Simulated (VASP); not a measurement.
**Cu3Sn: the relaxed cell at several levels**

How close do the usual functionals, with and without dispersion, come to the cell of Cu3Sn? The levels: LDA, PBEsol, r2SCAN, r2SCAN + rVV10, optB86b-vdW, SCAN and PBEsol + D3(BJ). The start is a cell from a database of measured crystal structures.

Method: LDA; plane waves and PAW (Cu, Sn_d), in the first sound run; inputs show where later runs differ, in VASP 6.6.1.

This is a report of a sequence of runs, with most program output left out.

## (1) The starting structure

Before any relaxation, the start is as follows. Symmetry: Pmmn, No. 59, orthorhombic system. Conventional cell: a = 4.320 Å, b = 5.490 Å, c = 4.740 Å, α = 90.00°, β = 90.00°, γ = 90.00°. Nearest to Cu lie 8 Cu at 2.68 to 2.74 Å and 4 Sn at 2.68 to 2.75 Å. Nearest to Cu lie 8 Cu at 2.68 to 2.75 Å and 4 Sn at 2.68 to 2.74 Å. Nearest to Sn lie 12 Cu at 2.68 to 2.75 Å. Farther neighbours are not listed.

Structure file:

```
Cu Sn
1.0
     4.32000    0.00000    0.00000
     0.00000    5.49000    0.00000
     0.00000    0.00000    4.74000
Cu Sn
6 2
Direct
  0.50000 0.00000 0.33300
  0.00000 0.50000 0.66700
  0.00000 0.25000 0.16700
  0.00000 0.75000 0.16700
  0.50000 0.75000 0.83300
  0.50000 0.25000 0.83300
  0.00000 0.00000 0.66700
  0.50000 0.50000 0.33300
```

## (2) Relaxation with LDA

Properties are meant for the cell that this level of theory prefers, so cell and atoms are relaxed first (ISIF = 3) until forces and stress are small; EDIFFG sets the threshold. LDA, the lowest rung, knows the local density alone.

INCAR reads:

```
SYSTEM = Cu3Sn
PREC = Accurate
ENCUT = 520
EDIFF = 1E-06
NELM = 100
ISMEAR = -1
SIGMA = 0.05
LREAL = .FALSE.
ALGO = Normal
GGA = CA
NBANDS = 58
LASPH = .TRUE.
LORBIT = 11
LWAVE = .FALSE.
LCHARG = .FALSE.
KPAR = 8
IBRION = 2
NSW = 60
ISIF = 3
EDIFFG = -0.01
```

POSCAR reads:

```
Cu3Sn
1.0
    4.3200000000      0.0000000000      0.0000000000
    0.0000000000      5.4900000000      0.0000000000
    0.0000000000      0.0000000000      4.7400000000
Cu Sn
6 2
Direct
    0.5000000000      0.0000000000      0.3330000000
    0.0000000000      0.5000000000      0.6670000000
    0.0000000000      0.2500000000      0.1670000000
    0.0000000000      0.7500000000      0.1670000000
    0.5000000000      0.7500000000      0.8330000000
    0.5000000000      0.2500000000      0.8330000000
    0.0000000000      0.0000000000      0.6670000000
    0.5000000000      0.5000000000      0.3330000000
```

KPOINTS reads:

```
Automatic mesh
0
Gamma
6 5 6
0 0 0
```

The projector-augmented-wave data sets are Cu and Sn_d (PBE family, release 64).

Launch:

```sh
mpirun -np 8 vasp_std
```

Run time: 4.7 min. Hardware: 8 MPI ranks of Intel Xeon 6975P-C (Granite Rapids), shared host; peak memory 3.1 GiB; 37 min of CPU time.

The k-mesh is coarse for a metal. The PAW data sets were made with PBE, though LDA sets exist; this is a small mismatch. The run keeps the 8 symmetry operations of its start, so it cannot find a distortion of lower symmetry.

Relaxation path (22 of 25):

```csv
step,energy less that of the first step (eV),largest force (eV/Å),pressure (GPa),volume (Å³)
1,0.0000,0.4777,-5.81,112.42
2,-0.1160,0.4495,4.00,104.33
3,-0.1385,0.4662,0.69,106.42
4,-0.1673,0.3281,0.69,106.55
6,-0.1937,0.2053,-0.67,107.53
7,-0.1978,0.1174,-1.80,108.38
8,-0.2046,0.0983,-1.46,108.15
9,-0.2153,0.0456,-0.34,107.44
10,-0.2156,0.0689,-0.23,107.31
11,-0.2171,0.0421,-0.06,107.18
12,-0.2185,0.0215,0.40,106.88
14,-0.2190,0.0327,-0.09,107.22
15,-0.2190,0.0305,0.02,107.19
16,-0.2190,0.0323,-0.01,107.19
17,-0.2192,0.0222,-0.08,107.20
18,-0.2194,0.0213,-0.03,107.22
19,-0.2194,0.0225,-0.08,107.22
20,-0.2194,0.0185,0.10,107.14
22,-0.2195,0.0173,0.05,107.12
23,-0.2195,0.0163,0.14,107.10
24,-0.2195,0.0133,0.05,107.12
25,-0.2196,0.0049,0.02,107.15
```

```csv
"conventional cell, symmetrised",before,after,change
a (Å),4.320,4.215,-2.4 %
b (Å),5.490,5.398,-1.7 %
c (Å),4.740,4.709,-0.7 %
volume (Å³/atom),14.05,13.39,-4.7 %
```

The atoms that moved most (Å, as changes of fractional coordinates times the final cell):

```csv
atom,dx,dy,dz,length
Cu1,0.000,0.000,-0.159,0.159
Cu2,0.000,0.000,0.159,0.159
Cu6,0.000,0.014,0.053,0.055
Cu5,0.000,-0.014,0.053,0.055
Cu4,0.000,0.014,-0.053,0.055
Cu3,0.000,-0.014,-0.053,0.055
Sn7,0.000,0.000,-0.043,0.043
Sn8,0.000,0.000,0.043,0.043
```

Final coordinates:

```
Cu Sn
1.0
     4.21533    0.00000    0.00000
     0.00000    5.39832    0.00000
     0.00000    0.00000    4.70871
Cu Sn
6 2
Direct
  0.50000 0.00000 0.29926
  0.00000 0.50000 0.70074
  0.00000 0.24734 0.15583
  0.00000 0.75266 0.15583
  0.50000 0.74734 0.84417
  0.50000 0.25266 0.84417
  0.00000 0.00000 0.65786
  0.50000 0.50000 0.34214
```

This step gave:

```yaml
electrons: 94
bands: 58
irreducible_k_points: 48
symmetry_operations: 8
free_energy_toten: -37.53 eV
energy_at_zero_smearing: -37.53 eV
fermi_energy: 9.629 eV
pressure: 0.01755 GPa
metallic: yes
scf_cycles_over_all_ionic_steps: 194
```

It ends with a largest force of 0.005 eV/Å and a pressure of 0.02 GPa. The volume lies -4.7 % from that of the database's start, which holds the thermal and zero-point expansion of its experiment. LDA is known to overbind. The conventional cell has a = 4.215, b = 5.398 and c = 4.709 Å.

## (3) Relaxation with PBEsol

This step: PBEsol; plane waves and PAW (Cu, Sn_d) (VASP 6.6.1).

PBEsol restores the gradient expansion of exchange and is tuned for the cells of solids.

Edit INCAR of step 2 so:

```diff
@@ -9,3 +9,3 @@
 ALGO = Normal
-GGA = CA
+GGA = PS
 NBANDS = 58
```

POSCAR is that of step 2.

KPOINTS is that of step 2.

Launch:

```sh
mpirun -np 8 vasp_std
```

It took 3.9 min on 8 MPI ranks; peak memory 3.3 GiB; 31 min of CPU time.

The PAW data sets were made with PBE, which is usual practice but a small mismatch for other functionals.

Step by step:

```csv
step,energy less that of the first step (eV),largest force (eV/Å),pressure (GPa),volume (Å³)
1,0.0000,0.4950,-1.95,112.42
2,-0.0474,0.3858,1.12,109.65
3,-0.0480,0.3651,1.79,109.21
4,-0.0750,0.2355,0.56,110.10
5,-0.0769,0.3058,0.33,110.38
6,-0.0886,0.1835,-0.47,111.02
7,-0.0914,0.1381,-1.84,112.19
8,-0.0931,0.1344,-1.36,111.75
9,-0.0998,0.1268,-0.77,111.27
10,-0.1040,0.1103,0.14,110.50
11,-0.1063,0.0843,0.15,110.48
12,-0.1092,0.0221,0.42,110.41
13,-0.1095,0.0225,-0.43,110.94
14,-0.1096,0.0237,0.01,110.73
15,-0.1096,0.0217,-0.12,110.76
16,-0.1096,0.0251,-0.10,110.74
17,-0.1096,0.0243,-0.07,110.74
18,-0.1098,0.0142,-0.09,110.74
19,-0.1100,0.0095,0.02,110.75
```

```csv
"conventional cell, symmetrised",before,after,change
a (Å),4.320,4.270,-1.2 %
b (Å),5.490,5.459,-0.6 %
c (Å),4.740,4.751,+0.2 %
volume (Å³/atom),14.05,13.84,-1.5 %
```

The atoms that moved most (Å, as changes of fractional coordinates times the final cell):

```csv
atom,dx,dy,dz,length
Cu1,0.000,0.000,-0.149,0.149
Cu2,0.000,0.000,0.149,0.149
Cu6,0.000,0.009,0.049,0.050
Cu5,0.000,-0.009,0.049,0.050
Cu4,0.000,0.009,-0.049,0.050
Cu3,0.000,-0.009,-0.049,0.050
Sn7,0.000,0.000,-0.039,0.039
Sn8,0.000,0.000,0.039,0.039
```

The relaxed structure:

```cif
data_structure
_symmetry_space_group_name_H-M 'P 1'
_symmetry_Int_Tables_number 1
_cell_length_a 4.2702
_cell_length_b 5.4590
_cell_length_c 4.7510
_cell_angle_alpha 90.000
_cell_angle_beta 90.000
_cell_angle_gamma 90.000
_cell_volume 110.75
loop_
_atom_site_label
_atom_site_type_symbol
_atom_site_fract_x
_atom_site_fract_y
_atom_site_fract_z
_atom_site_occupancy
Cu1 Cu 0.50000 0.00000 0.30167 1
Cu2 Cu 0.00000 0.50000 0.69833 1
Cu3 Cu 0.00000 0.24833 0.15664 1
Cu4 Cu 0.00000 0.75167 0.15664 1
Cu5 Cu 0.50000 0.74833 0.84336 1
Cu6 Cu 0.50000 0.25167 0.84336 1
Sn7 Sn 0.00000 0.00000 0.65885 1
Sn8 Sn 0.50000 0.50000 0.34115 1
```

This step gave:

| Item | Value |
| --- | --- |
| free energy (TOTEN) | -34.54 eV |
| energy at zero smearing | -34.54 eV |
| Fermi energy | 9.36 eV |
| pressure | 0.01959 GPa |
| SCF cycles over all ionic steps | 161 |

It ends at 13.84 Å³/atom, -1.5 % from the start, with 0.02 GPa left. The conventional cell has a = 4.270, b = 5.459 and c = 4.751 Å.

## (4) Relaxation with r2SCAN

This step: r2SCAN; plane waves and PAW (Cu, Sn_d) (VASP 6.6.1).

r2SCAN adds the kinetic-energy density, costs more than a GGA and is run with LASPH.

Edit INCAR of step 3 so:

```diff
@@ -9,5 +9,5 @@
 ALGO = Normal
-GGA = PS
+METAGGA = R2SCAN
+LASPH = .TRUE.
 NBANDS = 58
-LASPH = .TRUE.
 LORBIT = 11
```

POSCAR is that of step 3.

KPOINTS is that of step 3.

Launch:

```sh
mpirun -np 8 vasp_std
```

The job ended after 12 min (8 MPI ranks; peak memory 3.3 GiB; 1.6 h of CPU time).

Relaxation path:

```csv
step,energy less that of the first step (eV),largest force (eV/Å),pressure (GPa),volume (Å³)
1,0.0000,0.5032,0.33,112.42
2,-0.0409,0.3557,-0.60,112.89
3,-0.0549,0.2631,-1.24,113.48
4,-0.0554,0.2113,-1.19,113.39
5,-0.0673,0.2807,0.96,111.54
6,-0.0675,0.2742,0.69,111.75
7,-0.0817,0.1550,0.49,111.89
8,-0.0904,0.0650,0.29,112.10
9,-0.0907,0.0572,0.27,112.14
10,-0.0953,0.0300,-0.50,112.79
11,-0.0954,0.0303,-0.52,112.84
12,-0.0958,0.0351,0.58,112.01
13,-0.0967,0.0243,0.01,112.38
14,-0.0967,0.0242,0.00,112.36
15,-0.0965,0.0242,0.20,112.19
16,-0.0967,0.0241,0.10,112.34
17,-0.0967,0.0249,0.02,112.35
18,-0.0969,0.0189,0.05,112.35
19,-0.0971,0.0086,0.05,112.33
20,-0.0972,0.0033,-0.05,112.47
```

```csv
"conventional cell, symmetrised",before,after,change
a (Å),4.320,4.290,-0.7 %
b (Å),5.490,5.494,+0.1 %
c (Å),4.740,4.772,+0.7 %
volume (Å³/atom),14.05,14.06,+0.0 %
```

The atoms that moved most (Å, as changes of fractional coordinates times the final cell):

```csv
atom,dx,dy,dz,length
Cu1,0.000,0.000,-0.149,0.149
Cu2,0.000,0.000,0.149,0.149
Cu5,0.000,-0.014,0.052,0.054
Cu6,0.000,0.014,0.052,0.054
Cu4,0.000,0.014,-0.052,0.054
Cu3,0.000,-0.014,-0.052,0.054
Sn7,0.000,0.000,-0.034,0.034
Sn8,0.000,0.000,0.034,0.034
```

Final coordinates:

```xyz
8
Lattice="4.2902 0.0000 0.0000 0.0000 5.4939 0.0000 0.0000 0.0000 4.7718" Properties=species:S:1:pos:R:3 pbc="T T T"
Cu    2.1451    0.0000    1.4404
Cu    0.0000    2.7470    3.3314
Cu    0.0000    1.3599    0.7451
Cu    0.0000    4.1340    0.7451
Cu    2.1451    4.1069    4.0266
Cu    2.1451    1.3871    4.0266
Sn    0.0000    0.0000    3.1492
Sn    2.1451    2.7470    1.6226
```

It ends at 14.06 Å³/atom, under 0.05 % from the start, with -0.05 GPa left. The conventional cell has a = 4.290, b = 5.494 and c = 4.772 Å.

## (5) Relaxation with r2SCAN + rVV10

This step: r2SCAN with rVV10; plane waves and PAW (Cu, Sn_d) (VASP 6.6.1).

LUSE_VDW switches on a nonlocal correlation term for dispersion.

Edit INCAR of step 4 so:

```diff
@@ -10,2 +10,6 @@
 METAGGA = R2SCAN
+LUSE_VDW = .TRUE.
+IVDW_NL = 2
+BPARAM = 11.95
+CPARAM = 0.0093
 LASPH = .TRUE.
```

POSCAR is that of step 4.

KPOINTS is that of step 4.

Launch:

```sh
mpirun -np 8 vasp_std
```

Elapsed: 21 min, on 8 MPI ranks; peak memory 4.7 GiB.

Step by step:

```csv
step,energy less that of the first step (eV),largest force (eV/Å),pressure (GPa),volume (Å³)
1,0.0000,0.5073,-1.19,112.42
2,-0.0487,0.3827,0.38,110.73
3,-0.0564,0.2876,1.49,109.80
4,-0.0752,0.2387,-0.29,111.27
5,-0.0755,0.2530,-0.57,111.47
6,-0.0879,0.1899,-0.30,111.27
7,-0.0973,0.0564,0.35,110.81
8,-0.1025,0.0318,-0.44,111.47
9,-0.1025,0.0284,-0.37,111.45
10,-0.1032,0.0253,0.61,110.76
11,-0.1036,0.0233,0.16,111.02
12,-0.1036,0.0245,0.06,111.04
13,-0.1036,0.0226,0.06,111.03
14,-0.1039,0.0173,-0.05,111.14
15,-0.1040,0.0162,-0.12,111.16
16,-0.1040,0.0124,0.12,111.01
17,-0.1040,0.0143,0.05,111.08
18,-0.1040,0.0133,0.09,111.04
19,-0.1042,0.0063,0.04,111.07
```

```csv
"conventional cell, symmetrised",before,after,change
a (Å),4.320,4.277,-1.0 %
b (Å),5.490,5.467,-0.4 %
c (Å),4.740,4.750,+0.2 %
volume (Å³/atom),14.05,13.88,-1.2 %
```

The atoms that moved most (Å, as changes of fractional coordinates times the final cell):

```csv
atom,dx,dy,dz,length
Cu1,0.000,0.000,-0.147,0.147
Cu2,0.000,0.000,0.147,0.147
Cu6,0.000,0.013,0.049,0.050
Cu5,0.000,-0.013,0.049,0.050
Cu3,0.000,-0.013,-0.049,0.050
Cu4,0.000,0.013,-0.049,0.050
Sn7,0.000,0.000,-0.033,0.033
Sn8,0.000,0.000,0.033,0.033
```

The relaxed structure:

```cif
data_structure
_symmetry_space_group_name_H-M 'P 1'
_symmetry_Int_Tables_number 1
_cell_length_a 4.2769
_cell_length_b 5.4674
_cell_length_c 4.7499
_cell_angle_alpha 90.000
_cell_angle_beta 90.000
_cell_angle_gamma 90.000
_cell_volume 111.07
loop_
_atom_site_label
_atom_site_type_symbol
_atom_site_fract_x
_atom_site_fract_y
_atom_site_fract_z
_atom_site_occupancy
Cu1 Cu 0.50000 0.00000 0.30198 1
Cu2 Cu 0.00000 0.50000 0.69802 1
Cu3 Cu 0.00000 0.24763 0.15679 1
Cu4 Cu 0.00000 0.75237 0.15679 1
Cu5 Cu 0.50000 0.74763 0.84321 1
Cu6 Cu 0.50000 0.25237 0.84321 1
Sn7 Sn 0.00000 0.00000 0.66014 1
Sn8 Sn 0.50000 0.50000 0.33986 1
```

It ends at 13.88 Å³/atom, -1.2 % from the start, with 0.04 GPa left. The conventional cell has a = 4.277, b = 5.467 and c = 4.750 Å. Against plain r2SCAN, the dispersion term moves a by -0.3 %, b by -0.5 % and c by -0.5 %.

## (6) Relaxation with optB86b-vdW

This step: optB86b-vdW; plane waves and PAW (Cu, Sn_d) (VASP 6.6.1).

optB86b-vdW pairs nonlocal correlation with a less repulsive exchange of B86b form.

Edit INCAR of step 5 so:

```diff
@@ -9,7 +9,7 @@
 ALGO = Normal
-METAGGA = R2SCAN
+GGA = MK
+AGGAC = 0
 LUSE_VDW = .TRUE.
-IVDW_NL = 2
-BPARAM = 11.95
-CPARAM = 0.0093
+PARAM1 = 0.1234
+PARAM2 = 1
 LASPH = .TRUE.
```

POSCAR is that of step 5.

KPOINTS is that of step 5.

Launch:

```sh
mpirun -np 8 vasp_std
```

Run time: 15 min. Hardware: 8 MPI ranks; peak memory 5.3 GiB; 2 h of CPU time.

It ends at 14.24 Å³/atom, +1.3 % from the start, with -0.04 GPa left. The conventional cell has a = 4.301, b = 5.506 and c = 4.810 Å.

## (7) Relaxation with SCAN

This step: SCAN; plane waves and PAW (Cu, Sn_d) (VASP 6.6.1).

SCAN adds the kinetic-energy density; it is numerically more delicate than r2SCAN.

Edit INCAR of step 6 so:

```diff
@@ -9,7 +9,3 @@
 ALGO = Normal
-GGA = MK
-AGGAC = 0
-LUSE_VDW = .TRUE.
-PARAM1 = 0.1234
-PARAM2 = 1
+METAGGA = SCAN
 LASPH = .TRUE.
```

POSCAR is that of step 6.

KPOINTS is that of step 6.

Launch:

```sh
mpirun -np 8 vasp_std
```

Run time: 21 min. Hardware: 8 MPI ranks; peak memory 3.4 GiB; 2.8 h of CPU time.

It ends at 13.82 Å³/atom, -1.7 % from the start, with 0.01 GPa left. The conventional cell has a = 4.264, b = 5.490 and c = 4.723 Å.

## (8) Relaxation with PBEsol + D3(BJ)

This step: PBEsol with D3(BJ); plane waves and PAW (Cu, Sn_d) (VASP 6.6.1).

A dispersion term adds the long-range attraction that semilocal functionals lack. D3 with Becke-Johnson damping keeps a finite attraction at short range.

Edit INCAR of step 7 so:

```diff
@@ -9,5 +9,6 @@
 ALGO = Normal
-METAGGA = SCAN
+GGA = PS
+IVDW = 12
+NBANDS = 58
 LASPH = .TRUE.
-NBANDS = 58
 LORBIT = 11
```

POSCAR is that of step 7.

KPOINTS is that of step 7.

Launch:

```sh
mpirun -np 8 vasp_std
```

It took 4.6 min on 8 MPI ranks; peak memory 3.4 GiB; 36 min of CPU time.

Dispersion corrections of this kind ignore metallic screening and tend to overbind metals.

It ends at 13.22 Å³/atom, -5.9 % from the start, with 0.03 GPa left. The conventional cell has a = 4.219, b = 5.372 and c = 4.667 Å. Against plain PBEsol, the dispersion term moves a by -1.2 %, b by -1.6 % and c by -1.8 %.

## (9) The cells as a table

This step: relaxed cells at several levels; plane waves and PAW (VASP 6.6.1).

No new run; the numbers come from the runs before.

Lengths are those of the conventional cell; cost is the wall time of each run, as given at its step, times its ranks, without the set-up around it. Results by level, by row:

```csv
level,volume (Å³/atom),change from the start (%),a (Å),b (Å),c (Å),cost (core minutes)
LDA,13.39,-4.7,4.215,5.398,4.709,37.5
PBEsol,13.84,-1.5,4.27,5.459,4.751,30.8
r2SCAN,14.06,0,4.29,5.494,4.772,94.1
r2SCAN + rVV10,13.88,-1.2,4.277,5.467,4.75,169
optB86b-vdW,14.24,1.3,4.301,5.506,4.81,121
SCAN,13.82,-1.7,4.264,5.49,4.723,171
PBEsol + D3(BJ),13.22,-5.9,4.219,5.372,4.667,36.5
```

## (10) Summary of results

```json
{"volume, LDA": "13.39 Å³/atom", "volume, PBEsol": "13.84 Å³/atom", "volume, r2SCAN": "14.06 Å³/atom", "volume, r2SCAN + rVV10": "13.88 Å³/atom", "volume, optB86b-vdW": "14.24 Å³/atom", "volume, SCAN": "13.82 Å³/atom", "volume, PBEsol + D3(BJ)": "13.22 Å³/atom"}
```

**Reading.** For Cu3Sn the levels give volumes between 13.22 Å³/atom (PBEsol + D3(BJ)) and 14.24 Å³/atom (optB86b-vdW), a spread of 7.7 %, while the cost of the finished runs spans a factor of 5.6. Against the volume of the start, a cell from experiment, r2SCAN comes nearest (under 0.05 %) and PBEsol + D3(BJ) lies farthest (-5.9 %); thermal expansion is in that cell alone. Within 2 % of it: PBEsol, r2SCAN, r2SCAN + rVV10, optB86b-vdW and SCAN. The costs hold the number of ionic steps as well as the price of the functional. Against the listed lengths the levels give a from -2.4 % to -0.4 %, b from -2.1 % to +0.3 % and c from -1.5 % to +1.5 %. Adding rVV10 to r2SCAN changes the volume by -1.2 % (a by -0.3 %, b by -0.5 % and c by -0.5 %). Adding D3(BJ) to PBEsol changes the volume by -4.5 % (a by -1.2 %, b by -1.6 % and c by -1.8 %). Pairwise corrections of the D and TS kind ignore the screening in a metal, so they may overbind here. Within 0.02 Å all end in space group Pmmn; the runs can't lower the symmetry of the start. The k-sampling is coarse for a metal, so the Fermi level, pressures and the shape of the cell carry errors. Each is a single relaxation on the plane waves of the start cell, so larger changes of volume carry a basis-set error that was not tested here. Zero-point and thermal expansion are not included.

[Lines on the potential files, build, host, timing and source positions are cut from VASP's logs without a mark.]

[Logs are printed without paths, hosts, clocks, repeated set-up lines and the standing remarks that a program may print on its own settings, such as how far it seeks lower states.]

[Hosts, paths, dates, database ids (printed as entryN), source tags and the programs' standing remarks are cut or masked in the printed files.]

[A measured line is paired with the nearest computed mode of its activity, which favours agreement.]

[In band tables of VASP the shares of atoms and orbitals are scaled to a sum of 1 inside the atoms' spheres.]
